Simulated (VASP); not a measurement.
# Band-edge properties of CaC2, part 3 of 11

Wanted: where the band edges of CaC2 lie, how heavy the carriers are and how strain moves the gap. The start is a computed cell from the Materials Project.

VASP 6.6.1, plane waves and PAW; the level of theory is named at each step.

So far, least gap on mesh and path (eV): step 3 (bands on a dense mesh) 1.14.

### Step 5. Bands with spin-orbit coupling

This step: PBEsol, spin-orbit coupling; plane waves and PAW (Ca_sv, C) (VASP 6.6.1).

Spin-orbit coupling can split and shift the band edges, more so for heavy elements, so the bands are solved again with spinors.

File INCAR:

```
SYSTEM = CaC2
PREC = Accurate
ENCUT = 520
EDIFF = 1E-06
NELM = 100
ISMEAR = 0
SIGMA = 0.02
LREAL = .FALSE.
ALGO = Normal
GGA = PS
LNONCOLLINEAR = .TRUE.
MAGMOM = 0 0 0 0 0 0 0 0 0
NBANDS = 30
GGA_COMPAT = .FALSE.
LASPH = .TRUE.
LSORBIT = .TRUE.
LORBIT = 11
LWAVE = .FALSE.
LCHARG = .FALSE.
KPAR = 4
ISIF = 2
```

File POSCAR:

```
CaC2
1.0
   -1.9342990000      1.9342990000      3.2021110000
    1.9342990000     -1.9342990000      3.2021110000
    1.9342990000      1.9342990000     -3.2021110000
Ca C
1 2
Direct
    0.0000000000      0.0000000000      0.0000000000
    0.5986632771      0.5986632771      0.0000000000
    0.4013367229      0.4013367229      0.0000000000
```

File KPOINTS:

```
Automatic mesh
0
Gamma
10 10 10
0 0 0
```

File KPOINTS_OPT:

```
Line mode
16
Line-mode
Reciprocal
  0.00000000   0.00000000   0.00000000 GAMMA
  0.00000000   0.00000000   0.50000000 X

  0.00000000   0.00000000   0.50000000 X
 -0.18245025   0.18245025   0.50000000 Y

 -0.18245025   0.18245025   0.50000000 Y
 -0.34122512   0.34122512   0.34122512 S

 -0.34122512   0.34122512   0.34122512 S
  0.00000000   0.00000000   0.00000000 GAMMA

  0.00000000   0.00000000   0.00000000 GAMMA
  0.50000000   0.50000000  -0.50000000 Z

  0.50000000   0.50000000  -0.50000000 Z
  0.34122512   0.65877488  -0.34122512 S1

  0.34122512   0.65877488  -0.34122512 S1
  0.00000000   0.50000000   0.00000000 N

  0.00000000   0.50000000   0.00000000 N
  0.25000000   0.25000000   0.25000000 P

  0.25000000   0.25000000   0.25000000 P
  0.50000000   0.50000000  -0.18245025 Y1

  0.50000000   0.50000000  -0.18245025 Y1
  0.50000000   0.50000000  -0.50000000 Z

  0.00000000   0.00000000   0.50000000 X
  0.25000000   0.25000000   0.25000000 P
```

The projector-augmented-wave data sets are Ca_sv and C (PBE family, release 64).

Command:

```console
> mpirun -np 4 vasp_ncl
```

The program printed:

```text
[... set-up lines as in an earlier step ...]
 entering main loop
       N       E                     dE             d eps       ncg     rms          rms(c)
DAV:   1     0.140359013715E+03    0.14036E+03   -0.86587E+03  6120   0.114E+03
DAV:   2    -0.133815843204E+02   -0.15374E+03   -0.14776E+03  7404   0.314E+02
DAV:   3    -0.232173929621E+02   -0.98358E+01   -0.97805E+01  9828   0.729E+01
DAV:   4    -0.235645007555E+02   -0.34711E+00   -0.34642E+00  9470   0.116E+01
DAV:   5    -0.235741777117E+02   -0.96770E-02   -0.96760E-02  8930   0.136E+00    0.873E+00
DAV:   6    -0.213583172609E+02    0.22159E+01   -0.46361E+00  7572   0.120E+01    0.425E+00
DAV:   7    -0.211795223500E+02    0.17879E+00   -0.14624E+00  8558   0.657E+00    0.175E+00
DAV:   8    -0.211880417106E+02   -0.85194E-02   -0.29743E-01  7826   0.319E+00    0.526E-01
DAV:   9    -0.211775292661E+02    0.10512E-01   -0.76903E-02  7878   0.157E+00    0.163E-01
DAV:  10    -0.211781014812E+02   -0.57222E-03   -0.88202E-03  9536   0.498E-01    0.983E-02
DAV:  11    -0.211781872842E+02   -0.85803E-04   -0.22826E-04  8540   0.963E-02    0.603E-02
DAV:  12    -0.211781996857E+02   -0.12401E-04   -0.12106E-04  7976   0.933E-02    0.188E-02
DAV:  13    -0.211781996998E+02   -0.14121E-07   -0.17286E-05  9528   0.259E-02    0.404E-03
DAV:  14    -0.211782001011E+02   -0.40123E-06   -0.18968E-06  7086   0.923E-03
   1 F= -.21178200E+02 E0= -.21178200E+02  d E =-.242068E-61  mag=     0.0000     0.0000    -0.0000
 Start KPOINTS_OPT (optional k-point list driver)
k-point batch [1-102\176]
       N       E                     dE             ncg
DAV:   1    -0.583124471933E+04   -0.51203E+05     6120
DAV:   2    -0.207378785097E+05   -0.14907E+05     7266
DAV:   3    -0.217097162430E+05   -0.97184E+03     9190
DAV:   4    -0.217555393250E+05   -0.45823E+02     9858
DAV:   5    -0.217566559060E+05   -0.11166E+01     8790
DAV:   6    -0.217566689082E+05   -0.13002E-01     8926
DAV:   7    -0.217566692379E+05   -0.32964E-03     8950
DAV:   8    -0.217566692437E+05   -0.58364E-05     7878
DAV:   9    -0.217566692440E+05   -0.30690E-06     5620
k-point batch [103-176\176]
       N       E                     dE             ncg
DAV:   1     0.107627991229E+05   -0.49600E+05     4440
DAV:   2     0.173100454471E+03   -0.10590E+05     5078
DAV:   3    -0.530718058900E+03   -0.70382E+03     6860
DAV:   4    -0.559044360042E+03   -0.28326E+02     7134
DAV:   5    -0.559747897538E+03   -0.70354E+00     6432
DAV:   6    -0.559756504106E+03   -0.86066E-02     6418
DAV:   7    -0.559756668627E+03   -0.16452E-03     6650
DAV:   8    -0.559756672932E+03   -0.43047E-05     5734
DAV:   9    -0.559756673173E+03   -0.24095E-06     4302
```

The job ended after 2.7 min (4 MPI ranks of AMD EPYC 7R43, shared host; peak memory 2.1 GiB).

OUTCAR, selected parts (step 5):

```text
   k-points           NKPTS =    102   k-points in BZ     NKDIM =    102   number of bands    NBANDS=     30

   NELECT =      18.0000    total number of electrons

 E-fermi :   1.6224

 k-point     1 :       0.0000    0.0000    0.0000
  band No.  band energies     occupation
    ...
     14      -0.8506      1.00000
     15       0.4500      1.00000
     16       0.4500      1.00000
     17       0.4599      1.00000
     18       0.4599      1.00000
     19       4.5238      0.00000
     20       4.5238      0.00000
     21       4.5284      0.00000
     22       4.5284      0.00000
     23       5.7145      0.00000
    ...

  Total       -0.4716871     -0.4716871     -0.7852093      0.0000000     -0.0000000      0.0000000
  in kB      -15.7696099    -15.7696099    -26.2513982      0.0000000     -0.0000000      0.0000000
  external PRESSURE =     -19.2635393 kB  Pullay stress =       0.0000000 kB

 POSITION                                       TOTAL-FORCE (eV/Angst)
 -----------------------------------------------------------------------------------
      0.00000      0.00000      0.00000         0.000000      0.000000     -0.000000
      0.00000      0.00000      3.83397         0.000000      0.000000     -0.040577
      0.00000      0.00000      2.57025        -0.000000     -0.000000      0.040577
 -----------------------------------------------------------------------------------
    total drift:                               -0.000000     -0.000000     -0.000000

  FREE ENERGIE OF THE ION-ELECTRON SYSTEM (eV)
  ---------------------------------------------------
  free  energy   TOTEN  =       -21.1782001011 eV

  energy  without entropy=      -21.1782001011  energy(sigma->0) =      -21.17820010

 Spin-Orbit-Coupling matrix elements
 Ion:    1  E_soc:     -0.0057327
 Ion:    2  E_soc:     -0.0000172
 Ion:    3  E_soc:     -0.0000172

 magnetization (x)
# of ion       s       p       d       tot
------------------------------------------
    1        0.000  -0.000   0.000  -0.000
    2       -0.000   0.000   0.000  -0.000
    3        0.000   0.000   0.000   0.000
--------------------------------------------------
tot         -0.000  -0.000   0.000  -0.000

 magnetization (y)
# of ion       s       p       d       tot
------------------------------------------
    1       -0.000   0.000   0.000  -0.000
    2        0.000   0.000   0.000   0.000
    3       -0.000   0.000   0.000  -0.000
--------------------------------------------------
tot         -0.000   0.000   0.000  -0.000

 magnetization (z)
# of ion       s       p       d       tot
------------------------------------------
    1        0.000   0.000  -0.000  -0.000
    2        0.000   0.000   0.000   0.000
    3        0.000   0.000   0.000   0.000
--------------------------------------------------
tot          0.000   0.000  -0.000  -0.000

[... 8 parts as in an earlier step ...]

[... 8 further parts left out ...]
```

LASPH is switched on together with spin-orbit coupling, so the change from the scalar run holds both.

This step gave:

```
SCF cycles                        : 14
bands                             : 30
free energy (TOTEN)               : -21.18 eV
Fermi energy                      : 1.622 eV
pressure                          : -1.926 GPa
least gap on mesh and path        : 1.170 eV
least direct gap on mesh and path : 2.239 eV
valence top at k                  : 0.4333, 0.4333, -0.4333
```

The spin moment in the PAW sphere vanishes on all atoms.

On-site spin-orbit energy by atom:

```tsv
atom	on-site spin-orbit energy (eV)
Ca1	-0.0057
C2	0.0000
C3	0.0000
```

Electronic bands along the path, in eV, zero at the valence-band top; v1 is the highest filled band, c1 the lowest empty one:

```tsv
point	v4	v3	v2	v1	c1	c2	c3	c4
Γ	-0.95	-0.95	-0.94	-0.94	3.13	3.13	3.13	3.13
0.53 of the way	-1.37	-1.37	-1.25	-1.25	1.89	1.89	5.53	5.53
X	-1.56	-1.56	-1.07	-1.07	1.17	1.17	5.77	5.77
0.53 of the way	-1.83	-1.83	-0.88	-0.88	1.69	1.69	5.84	5.84
Y	-2.13	-2.13	-0.64	-0.64	2.79	2.79	6.01	6.01
0.53 of the way	-1.94	-1.94	-0.46	-0.46	4.26	4.26	5.23	5.23
S	-1.78	-1.78	-0.41	-0.41	4.90	4.90	5.40	5.40
0.53 of the way	-1.49	-1.49	-1.18	-1.18	3.36	3.36	3.87	3.87
Γ	-0.95	-0.95	-0.94	-0.94	3.13	3.13	3.13	3.13
0.53 of the way	-1.36	-1.36	-0.27	-0.27	3.61	3.61	4.90	4.90
Z	-1.57	-1.57	-0.01	-0.01	3.17	3.17	5.84	5.84
0.53 of the way	-1.67	-1.67	-0.13	-0.13	3.76	3.76	6.49	6.50
S1	-1.78	-1.78	-0.41	-0.41	4.90	4.90	5.40	5.40
0.47 of the way	-1.80	-1.80	-0.63	-0.63	4.89	4.89	5.73	5.73
N	-1.80	-1.80	-0.84	-0.84	4.78	4.78	5.83	5.83
0.47 of the way	-2.07	-2.07	-0.61	-0.61	3.89	3.89	4.09	4.09
P	-2.31	-2.31	-0.40	-0.40	3.23	3.23	3.23	3.23
0.53 of the way	-1.90	-1.90	-0.72	-0.72	2.18	2.18	5.04	5.04
Y1	-2.13	-2.13	-0.64	-0.64	2.79	2.79	6.01	6.01
0.53 of the way	-1.93	-1.93	-0.18	-0.18	4.07	4.07	5.73	5.73
Z	-1.57	-1.57	-0.01	-0.01	3.17	3.17	5.84	5.84
jump to X	-1.56	-1.56	-1.07	-1.07	1.17	1.17	5.77	5.77
0.53 of the way	-1.88	-1.88	-0.68	-0.68	1.88	1.88	4.76	4.76
P	-2.31	-2.31	-0.40	-0.40	3.23	3.23	3.23	3.23
```

Of the projections kept (Ca, C), the largest for each band there; the rest of the weight can lie on other orbitals:

```tsv
point	v4	v3	v2	v1	c1	c2	c3	c4
Γ	C 0.98	C 0.98	C 0.98	C 0.98	Ca 0.56	Ca 0.56	Ca 0.56	Ca 0.56
X	C 0.94	C 0.94	C 0.88	C 0.88	Ca 0.56	Ca 0.56	Ca 0.67	Ca 0.67
Y	C 0.89	C 0.89	C 0.87	C 0.87	C 0.55	C 0.55	Ca 0.68	Ca 0.68
S	C 0.89	C 0.89	C 0.87	C 0.87	Ca 0.90	Ca 0.90	C 0.79	C 0.79
Γ	C 0.98	C 0.98	C 0.98	C 0.98	Ca 0.56	Ca 0.56	Ca 0.56	Ca 0.56
Z	C 0.95	C 0.95	C 0.88	C 0.88	Ca 1.00	Ca 1.00	Ca 0.74	Ca 0.74
```

### Step 6. Effective masses with spin-orbit coupling

The masses are taken again with the coupling, at the edges of the step before.

INCAR: that of step 5 with these lines changed.

```diff
@@ -3,3 +3,3 @@
 ENCUT = 520
-EDIFF = 1E-06
+EDIFF = 1E-08
 NELM = 100
@@ -20,2 +20 @@
 KPAR = 4
-ISIF = 2
```

POSCAR is that of step 5.

KPOINTS is that of step 5.

File KPOINTS_OPT:

```
points round the band edges
26
Reciprocal
  0.4333333300   0.4333333300  -0.4333333300 1
  0.5000000000   0.5000000000   0.0000000000 1
  0.4357961560   0.4308705040  -0.4357961560 1
  0.4308705040   0.4357961560  -0.4308705040 1
  0.4308705040   0.4357961560  -0.4357961560 1
  0.4357961560   0.4308705040  -0.4308705040 1
  0.4292562756   0.4292562756  -0.4292562756 1
  0.4374103844   0.4374103844  -0.4374103844 1
  0.4425689274   0.4240977326  -0.4425689274 1
  0.4240977326   0.4425689274  -0.4240977326 1
  0.4240977326   0.4425689274  -0.4425689274 1
  0.4425689274   0.4240977326  -0.4240977326 1
  0.4180443762   0.4180443762  -0.4180443762 1
  0.4486222838   0.4486222838  -0.4486222838 1
  0.5024628260   0.4975371740  -0.0024628260 1
  0.4975371740   0.5024628260   0.0024628260 1
  0.4975371740   0.5024628260  -0.0024628260 1
  0.5024628260   0.4975371740   0.0024628260 1
  0.4959229456   0.4959229456   0.0040770544 1
  0.5040770544   0.5040770544  -0.0040770544 1
  0.5092355974   0.4907644026  -0.0092355974 1
  0.4907644026   0.5092355974   0.0092355974 1
  0.4907644026   0.5092355974  -0.0092355974 1
  0.5092355974   0.4907644026   0.0092355974 1
  0.4847110462   0.4847110462   0.0152889538 1
  0.5152889538   0.5152889538  -0.0152889538 1
```

Command:

```console
> mpirun -np 4 vasp_ncl
```

The program printed:

```text
[... set-up lines as in an earlier step ...]
 entering main loop
       N       E                     dE             d eps       ncg     rms          rms(c)
[... 13 cycles as in an earlier step ...]
DAV:  14    -0.211782001072E+02   -0.40736E-06   -0.19580E-06  8904   0.923E-03    0.438E-03
DAV:  15    -0.211781995599E+02    0.54733E-06   -0.22078E-07  8070   0.458E-03    0.592E-04
DAV:  16    -0.211781995327E+02    0.27212E-07   -0.91172E-09  6870   0.747E-04    0.367E-04
DAV:  17    -0.211781995580E+02   -0.25353E-07   -0.16819E-09  4640   0.362E-04    0.161E-04
DAV:  18    -0.211781995767E+02   -0.18721E-07   -0.14026E-09  4434   0.306E-04    0.298E-05
DAV:  19    -0.211781995737E+02    0.30045E-08   -0.22665E-10  4312   0.121E-04
   1 F= -.21178200E+02 E0= -.21178200E+02  d E =-.355562E-61  mag=    -0.0000    -0.0000    -0.0000
 Start KPOINTS_OPT (optional k-point list driver)
k-point batch [1-26\26]
       N       E                     dE             ncg
DAV:   1    -0.112271639945E+04   -0.16765E+05     1560
DAV:   2    -0.484917610326E+04   -0.37265E+04     1824
DAV:   3    -0.509464057493E+04   -0.24546E+03     2264
DAV:   4    -0.510392547399E+04   -0.92849E+01     2480
DAV:   5    -0.510417721203E+04   -0.25174E+00     2154
DAV:   6    -0.510417993274E+04   -0.27207E-02     2368
DAV:   7    -0.510417998956E+04   -0.56814E-04     2168
DAV:   8    -0.510417999073E+04   -0.11686E-05     2488
DAV:   9    -0.510417999075E+04   -0.22168E-07     1712
DAV:  10    -0.510417999075E+04   -0.21009E-08     1832
```

It took 2.1 min on 4 MPI ranks; peak memory 2.1 GiB.

From OUTCAR (step 6):

```text
   NELECT =      18.0000    total number of electrons

 E-fermi :   1.6220

 k-point     1 :       0.0000    0.0000    0.0000
  band No.  band energies     occupation
    ...
     14      -0.8507      1.00000
     15       0.4499      1.00000
     16       0.4499      1.00000
     17       0.4598      1.00000
     18       0.4598      1.00000
     19       4.5238      0.00000
     20       4.5238      0.00000
     21       4.5284      0.00000
     22       4.5284      0.00000
     23       5.7146      0.00000
    ...

  Total       -0.4738930     -0.4738930     -0.7863600      0.0000000     -0.0000000      0.0000000
  in kB      -15.8433603    -15.8433603    -26.2898692      0.0000000     -0.0000000      0.0000000
  external PRESSURE =     -19.3255299 kB  Pullay stress =       0.0000000 kB

 POSITION                                       TOTAL-FORCE (eV/Angst)
 -----------------------------------------------------------------------------------
      0.00000      0.00000      0.00000        -0.000000     -0.000000      0.000000
      0.00000      0.00000      3.83397         0.000000      0.000000     -0.040596
      0.00000      0.00000      2.57025         0.000000      0.000000      0.040596
 -----------------------------------------------------------------------------------
    total drift:                               -0.000000     -0.000000     -0.000000

  FREE ENERGIE OF THE ION-ELECTRON SYSTEM (eV)
  ---------------------------------------------------
  free  energy   TOTEN  =       -21.1781995737 eV

  energy  without entropy=      -21.1781995737  energy(sigma->0) =      -21.17819957

 Spin-Orbit-Coupling matrix elements
 Ion:    1  E_soc:     -0.0057328
 Ion:    2  E_soc:     -0.0000172
 Ion:    3  E_soc:     -0.0000172

 magnetization (x)
# of ion       s       p       d       tot
------------------------------------------
    1       -0.000  -0.000   0.000  -0.000
    2        0.000  -0.000   0.000   0.000
    3        0.000  -0.000   0.000  -0.000
--------------------------------------------------
tot          0.000  -0.000   0.000   0.000

 magnetization (y)
# of ion       s       p       d       tot
------------------------------------------
    1        0.000   0.000   0.000   0.000
    2        0.000   0.000   0.000   0.000
    3        0.000   0.000   0.000   0.000
--------------------------------------------------
tot          0.000   0.000   0.000   0.000

 magnetization (z)
# of ion       s       p       d       tot
------------------------------------------
    1       -0.000   0.000   0.000  -0.000
    2        0.000   0.000   0.000   0.000
    3        0.000   0.000   0.000   0.000
--------------------------------------------------
tot         -0.000   0.000   0.000  -0.000

[... 9 parts as in an earlier step ...]

[... 8 further parts left out ...]
```

Numbers from this step:

- SCF cycles: 19
- pressure: -1.933 GPa

The spin moment in the PAW sphere vanishes on all atoms.

On-site spin-orbit energy by atom:

```tsv
atom	on-site spin-orbit energy (eV)
Ca1	-0.0057
C2	0.0000
C3	0.0000
```

Central differences; holes have negative curvature. Effective masses along the Cartesian axes:

```tsv
edge	band from the gap	direction	step (Å⁻¹)	mass (electron masses)
VBM	-1	x	0.008	-2.28
VBM	-2	x	0.008	-2.28
VBM	-1	y	0.008	-2.28
VBM	-2	y	0.008	-2.28
VBM	-1	z	0.008	-6.243
VBM	-2	z	0.008	-6.243
VBM	-1	x	0.03	-2.282
VBM	-2	x	0.03	-2.282
VBM	-1	y	0.03	-2.282
VBM	-2	y	0.03	-2.282
VBM	-1	z	0.03	-6.208
VBM	-2	z	0.03	-6.208
CBM	1	x	0.008	0.5528
CBM	2	x	0.008	0.5528
CBM	1	y	0.008	0.5528
CBM	2	y	0.008	0.5528
CBM	1	z	0.008	0.3185
CBM	2	z	0.008	0.3185
CBM	1	x	0.03	0.5521
CBM	2	x	0.03	0.5521
CBM	1	y	0.03	0.5521
CBM	2	y	0.03	0.5521
CBM	1	z	0.03	0.3192
CBM	2	z	0.03	0.3192
```

(Continued in part 4 of 11.)

[Lines on the potential files, build, host, timing and source positions are cut from VASP's logs without a mark.]

[Logs are printed without paths, hosts, clocks, repeated set-up lines and the standing remarks that a program may print on its own settings, such as how far it seeks lower states.]

[Hosts, paths, dates, database ids (printed as entryN), source tags and the programs' standing remarks are cut or masked in the printed files.]

[In band tables of VASP the shares of atoms and orbitals are scaled to a sum of 1 inside the atoms' spheres.]
